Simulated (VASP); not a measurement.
# Sb3Au (Im-3m) in VASP: notebook, part 2 of 2

VASP 6.6.1.

### Step 3. Single point, r2SCAN+D3(BJ)

Input file POSCAR:

```
Sb3Au
1.0
   -3.0400000000      3.0400000000      3.0400000000
    3.0400000000     -3.0400000000      3.0400000000
    3.0400000000      3.0400000000     -3.0400000000
Sb Au
3 1
Direct
    0.0000000000      0.5000000000      0.5000000000
    0.5000000000      0.0000000000      0.5000000000
    0.5000000000      0.5000000000      0.0000000000
    0.0000000000      0.0000000000      0.0000000000
```

Input file INCAR.step1:

```
SYSTEM = Sb3Au
ALGO = Normal ; EDIFF = 1E-4
ENCUT = 520 ; GGA = PE
ISMEAR = -1 ; LASPH = .True.
LCHARG = .False. ; LREAL = .False.
LWAVE = .True. ; NBANDS = 21
NELM = 80 ; PREC = Accurate
SIGMA = 0.1
```

Input file INCAR.step2:

```
SYSTEM = Sb3Au
ALGO = Normal ; EDIFF = 1E-6
ENCUT = 520 ; ISIF = 2
ISMEAR = -1 ; ISTART = 1
IVDW = 12 ; LASPH = .True.
LCHARG = .False. ; LMIXTAU = .True.
LREAL = .False. ; LWAVE = .False.
METAGGA = R2SCAN ; NBANDS = 21
NELM = 80 ; PREC = Accurate
SIGMA = 0.1 ; VDW_A1 = 0.49484001
VDW_A2 = 5.73083694 ; VDW_S6 = 1.0
VDW_S8 = 0.78981345
```

Input file KPOINTS:

```
k-points
0
Gamma
  5 5 5
  0 0 0
```

Potentials or basis: VASP PAW PBE potentials, release 64 (Sb, Au).

Launch:

```sh
cat potpaw_PBE.64/Sb/POTCAR potpaw_PBE.64/Au/POTCAR > POTCAR
cp INCAR.step1 INCAR
mpirun -np 1 vasp_std > vasp.out
cp INCAR.step2 INCAR
mpirun -np 1 vasp_std > vasp.out
```

OUTCAR:

```text
SYSTEM = Sb3Au
   EDIFF = 1E-6
   ENCUT = 520
   ISIF = 2
   ISMEAR = -1
   ISTART = 1
   IVDW = 12
   LASPH = .True.
   LREAL = .False.
   METAGGA = R2SCAN
   NELM = 80
   PREC = Accurate
 IVDW          = 12

 ion  position               nearest neighbor table
   1  0.000  0.500  0.500-   2 3.04   3 3.04   4 3.04   4 3.04   3 3.04   2 3.04
   2  0.500  0.000  0.500-   1 3.04   3 3.04   4 3.04   3 3.04   4 3.04   1 3.04
   3  0.500  0.500  0.000-   1 3.04   2 3.04   4 3.04   2 3.04   1 3.04   4 3.04
   4  0.000  0.000  0.000-   1 3.04   2 3.04   3 3.04   1 3.04   2 3.04   3 3.04

  LATTYP: Found a body centered cubic cell.
 ALAT       =     6.0800000000

  Lattice vectors:

 A1 = (  -3.0400000000,   3.0400000000,   3.0400000000)
 A2 = (   3.0400000000,  -3.0400000000,   3.0400000000)
 A3 = (   3.0400000000,   3.0400000000,  -3.0400000000)

Analysis of symmetry for initial positions (statically):
=====================================================================
 Subroutine PRICEL returns:
 Original cell was already a primitive cell.

 Routine SETGRP: Setting up the symmetry group for a
 body centered cubic supercell.

 Subroutine GETGRP returns: Found 48 space group operations
 (whereof 48 operations were pure point group operations)
 out of a pool of 48 trial point group operations.

The static configuration has the point symmetry O_h .

Analysis of symmetry for dynamics (positions and initial velocities):
=====================================================================
 Subroutine PRICEL returns:
 Original cell was already a primitive cell.

 Routine SETGRP: Setting up the symmetry group for a
 body centered cubic supercell.

 Subroutine GETGRP returns: Found 48 space group operations
 (whereof 48 operations were pure point group operations)
 out of a pool of 48 trial point group operations.

The dynamic configuration has the point symmetry O_h .

 Subroutine INISYM returns: Found 48 space group operations
 (whereof 48 operations are pure point group operations),
 and found     1 'primitive' translations

----------------------------------------------------------------------------------------

                                     Primitive cell

  volume of cell :     112.3779

  direct lattice vectors                    reciprocal lattice vectors
    -3.040000000  3.040000000  3.040000000     0.000000000  0.164473684  0.164473684
     3.040000000 -3.040000000  3.040000000     0.164473684  0.000000000  0.164473684
     3.040000000  3.040000000 -3.040000000     0.164473684  0.164473684  0.000000000

  length of vectors
     5.265434455  5.265434455  5.265434455     0.232600915  0.232600915  0.232600915

  position of ions in fractional coordinates (direct lattice)
     0.000000000  0.500000000  0.500000000
     0.500000000  0.000000000  0.500000000
     0.500000000  0.500000000  0.000000000
     0.000000000  0.000000000  0.000000000

  ion indices of the primitive-cell ions
   primitive index   ion index
                 1           1
                 2           2
                 3           3
                 4           4

----------------------------------------------------------------------------------------

 KPOINTS: k-points

Automatic generation of k-mesh.
 Grid dimensions read from file:
 generate k-points for:    5    5    5

 Generating k-lattice:

  Cartesian coordinates                     Fractional coordinates (reciprocal lattice)
     0.000000000  0.032894737  0.032894737     0.200000000  0.000000000  0.000000000
     0.032894737  0.000000000  0.032894737     0.000000000  0.200000000  0.000000000
     0.032894737  0.032894737  0.000000000     0.000000000  0.000000000  0.200000000

  Length of vectors
     0.046520183  0.046520183  0.046520183

  Shift w.r.t. Gamma in fractional coordinates (k-lattice)
     0.000000000  0.000000000  0.000000000

 Subroutine IBZKPT returns following result:
 ===========================================

 Found     10 irreducible k-points:

 Following reciprocal coordinates:
            Coordinates               Weight
  0.000000  0.000000  0.000000      1.000000
  0.200000  0.000000  0.000000     12.000000
  0.400000  0.000000  0.000000     12.000000
  0.200000  0.200000  0.000000     24.000000
  0.400000  0.200000  0.000000     24.000000
  0.200000  0.200000  0.200000      8.000000
 -0.200000  0.200000  0.200000      6.000000
 -0.400000  0.400000  0.200000     24.000000
 -0.400000 -0.400000  0.200000      8.000000
 -0.400000  0.400000  0.400000      6.000000
   k-points           NKPTS =     10   k-points in BZ     NKDIM =     10   number of bands    NBANDS=     21
   number of dos      NEDOS =    301   number of ions     NIONS =      4
   total plane-waves  NPLWV =  64000
   dimension x,y,z NGX =    40 NGY =   40 NGZ =   40
   dimension x,y,z NGXF=    80 NGYF=   80 NGZF=   80
   ions per type =               3   1
   NGX,Y,Z   is equivalent  to a cutoff of  12.63, 12.63, 12.63 a.u.
   NGXF,Y,Z  is equivalent  to a cutoff of  25.26, 25.26, 25.26 a.u.
 SYSTEM =  Sb3Au
   PREC   = accura    normal or accurate (medium, high low for compatibility)
   ISTART =      1    job   : 0-new  1-cont  2-samecut
   ICHARG =      0    charge: 1-file 2-atom 10-const
   ISPIN  =      1    spin polarized calculation?
   LNONCOLLINEAR =      F non collinear calculations
   LSORBIT =      F    spin-orbit coupling
   LASPH  =      T    aspherical Exc in radial PAW
   ENCUT  =  520.0 eV  38.22 Ry    6.18 a.u.   9.79  9.79  9.79*2*pi/ulx,y,z
   NELM   =     80;   NELMIN=  2; NELMDL=  0     # of ELM steps
   EDIFF  = 0.1E-05   stopping-criterion for ELM
   LREAL  =      F    real-space projection
[... 7 lines left out ...]
   TEBEG  =    0.0;   TEEND  =   0.0 temperature during run
   PSTRESS=    0.0 pullay stress
   NELECT =      26.0000    total number of electrons
   NUPDOWN=      -1.0000    fix difference up-down
   EMIN   =  10.00;   EMAX   =-10.00  energy-range for DOS
   EFERMI =   0.00;   METHOD = LEGACY
   ISMEAR =    -1;   SIGMA  =   0.10  broadening in eV -4-tet -1-fermi 0-gaus
   EFERMI_NEDOS =   21; number of points for ismear=-14 and -15
   IALGO  =     38    algorithm
   IMIX   =      4    mixing-type and parameters
     AMIX     =   0.40;   BMIX     =  1.00
     AMIX_MAG =   1.60;   BMIX_MAG =  1.00
  volume/ion in A,a.u.               =      28.09       189.59
  Fermi-wavevector in a.u.,A,eV,Ry     =   1.005015  1.899202 13.742623  1.010054
  Thomas-Fermi vector in A             =   2.137667
   LORBIT       =      0    0 simple, 1 ext, 2 COOP (PROOUT), +10 PAW based schemes
   METAGGA = R2SCAN    functional components
   LHFCALC =     F    Hartree Fock is set to
   AEXX    =    0.0000 exact exchange contribution
   IVDW    =    12    specifies the selected vdW correction
   LEPSILON=     F    determine dielectric tensor
   LRPA    =     F    only Hartree local field effects (RPA)
 non-spin polarized calculation
  energy-cutoff  :      520.00
  volume of cell :      112.38
 maximum number of plane-waves:      3043
   NGX = 19   NGY = 19   NGZ = 19

 number of electron      26.0000003 magnetization

 Free energy of the ion-electron system (eV)
  ---------------------------------------------------
  ext. energy  EPLUGINS =         0.00000000
  ---------------------------------------------------
  free energy    TOTEN  =      -127.41638734 eV

  energy without entropy =     -127.36102556  energy(sigma->0) =     -127.38870645

 E-fermi :   6.4336     XC(G=0): -10.4327

 val. band max:        6.3465211754   @ k =   0.2000   0.0000   0.0000
 cond. band min:       6.8501496156   @ k =   0.2000   0.2000   0.0000
 fundamental gap:      0.5036284402
 Fermi energy:         6.4335767218

 k-point     1 :       0.0000    0.0000    0.0000
  band No.  band energies     occupation
      1      -5.7602      2.00000
      2      -1.0078      2.00000
      3      -1.0078      2.00000
      4       2.4916      2.00000
      5       2.4916      2.00000
      6       2.4916      2.00000
[... 13 lines left out ...]
     20      11.9263      0.00000
     21      11.9263      0.00000
[... 193 lines left out ...]
 k-point    10 :      -0.4000    0.4000    0.4000
  band No.  band energies     occupation
      1      -4.0441      2.00000
      2      -3.6798      2.00000
      3      -0.8569      2.00000
      4       1.5167      2.00000
      5       1.5167      2.00000
      6       1.9187      2.00000
[... 13 lines left out ...]
     20      13.8228      0.00000
     21      13.8228      0.00000

------------------------ aborting loop because EDIFF is reached ----------------------------------------

 Edisp (eV)   -0.89738

 E8    (eV) :    -0.3265

  FORCE on cell =-STRESS in cart. coord.  units (eV):
  Direction    XX          YY          ZZ          XY          YZ          ZX
  --------------------------------------------------------------------------------------
  -------------------------------------------------------------------------------------
  Total      -4.10504    -4.10504    -4.10504     0.00000    -0.00000    -0.00000
  in kB     -58.52581   -58.52581   -58.52581     0.00000    -0.00000    -0.00000
  external pressure =      -58.53 kB  Pullay stress =        0.00 kB

 VOLUME and BASIS-vectors are now :
 -----------------------------------------------------------------------------
  energy-cutoff  :      520.00
  volume of cell :      112.38
      direct lattice vectors                 reciprocal lattice vectors
    -3.040000000  3.040000000  3.040000000     0.000000000  0.164473684  0.164473684
     3.040000000 -3.040000000  3.040000000     0.164473684  0.000000000  0.164473684
     3.040000000  3.040000000 -3.040000000     0.164473684  0.164473684  0.000000000

 POSITION                                       TOTAL-FORCE (eV/Angst)
 -----------------------------------------------------------------------------------
      3.04000      0.00000      0.00000         0.000000     -0.000000     -0.000000
      0.00000      3.04000      0.00000        -0.000000     -0.000000      0.000000
      0.00000      0.00000      3.04000         0.000000      0.000000      0.000000
      0.00000      0.00000      0.00000        -0.000000     -0.000000      0.000000
 -----------------------------------------------------------------------------------
    total drift:                               -0.000000      0.000000      0.000000

  FREE ENERGIE OF THE ION-ELECTRON SYSTEM (eV)
  ---------------------------------------------------
  free  energy   TOTEN  =      -128.3137720203 eV

  energy  without entropy=     -128.2584102420  energy(sigma->0) =     -128.28609113
```

Run time: 62 s. Hardware: 1 thread of AMD EPYC 9R45 (Zen 5), shared host; peak memory 0.23 GiB.

What came out:

```yaml
Free_energy: -128.3138 eV
Pressure: -5.9 GPa
Band_gap_on_the_k_mesh: zero (band 13 reaches 7.95 eV, above the bottom of band 14 at 5.12 eV)
Dispersion_energy_per_atom: -0.224 eV
```

Levels at points of the mesh, in eV from the Fermi level:
```
           k point  band 10  band 11  band 12  band 13  band 14  band 15  band 16  band 17
(0.00, 0.00, 0.00)    -3.28    -3.28    -1.31    -1.31    -1.31    -0.88     4.32     4.32
```

Caveat: the PAW data sets were made with another functional, which shifts forces and pressure a little; spin-orbit coupling is left out, which moves the levels of the heavy elements; pairwise dispersion overbinds metals, which lowers pressure and volume.
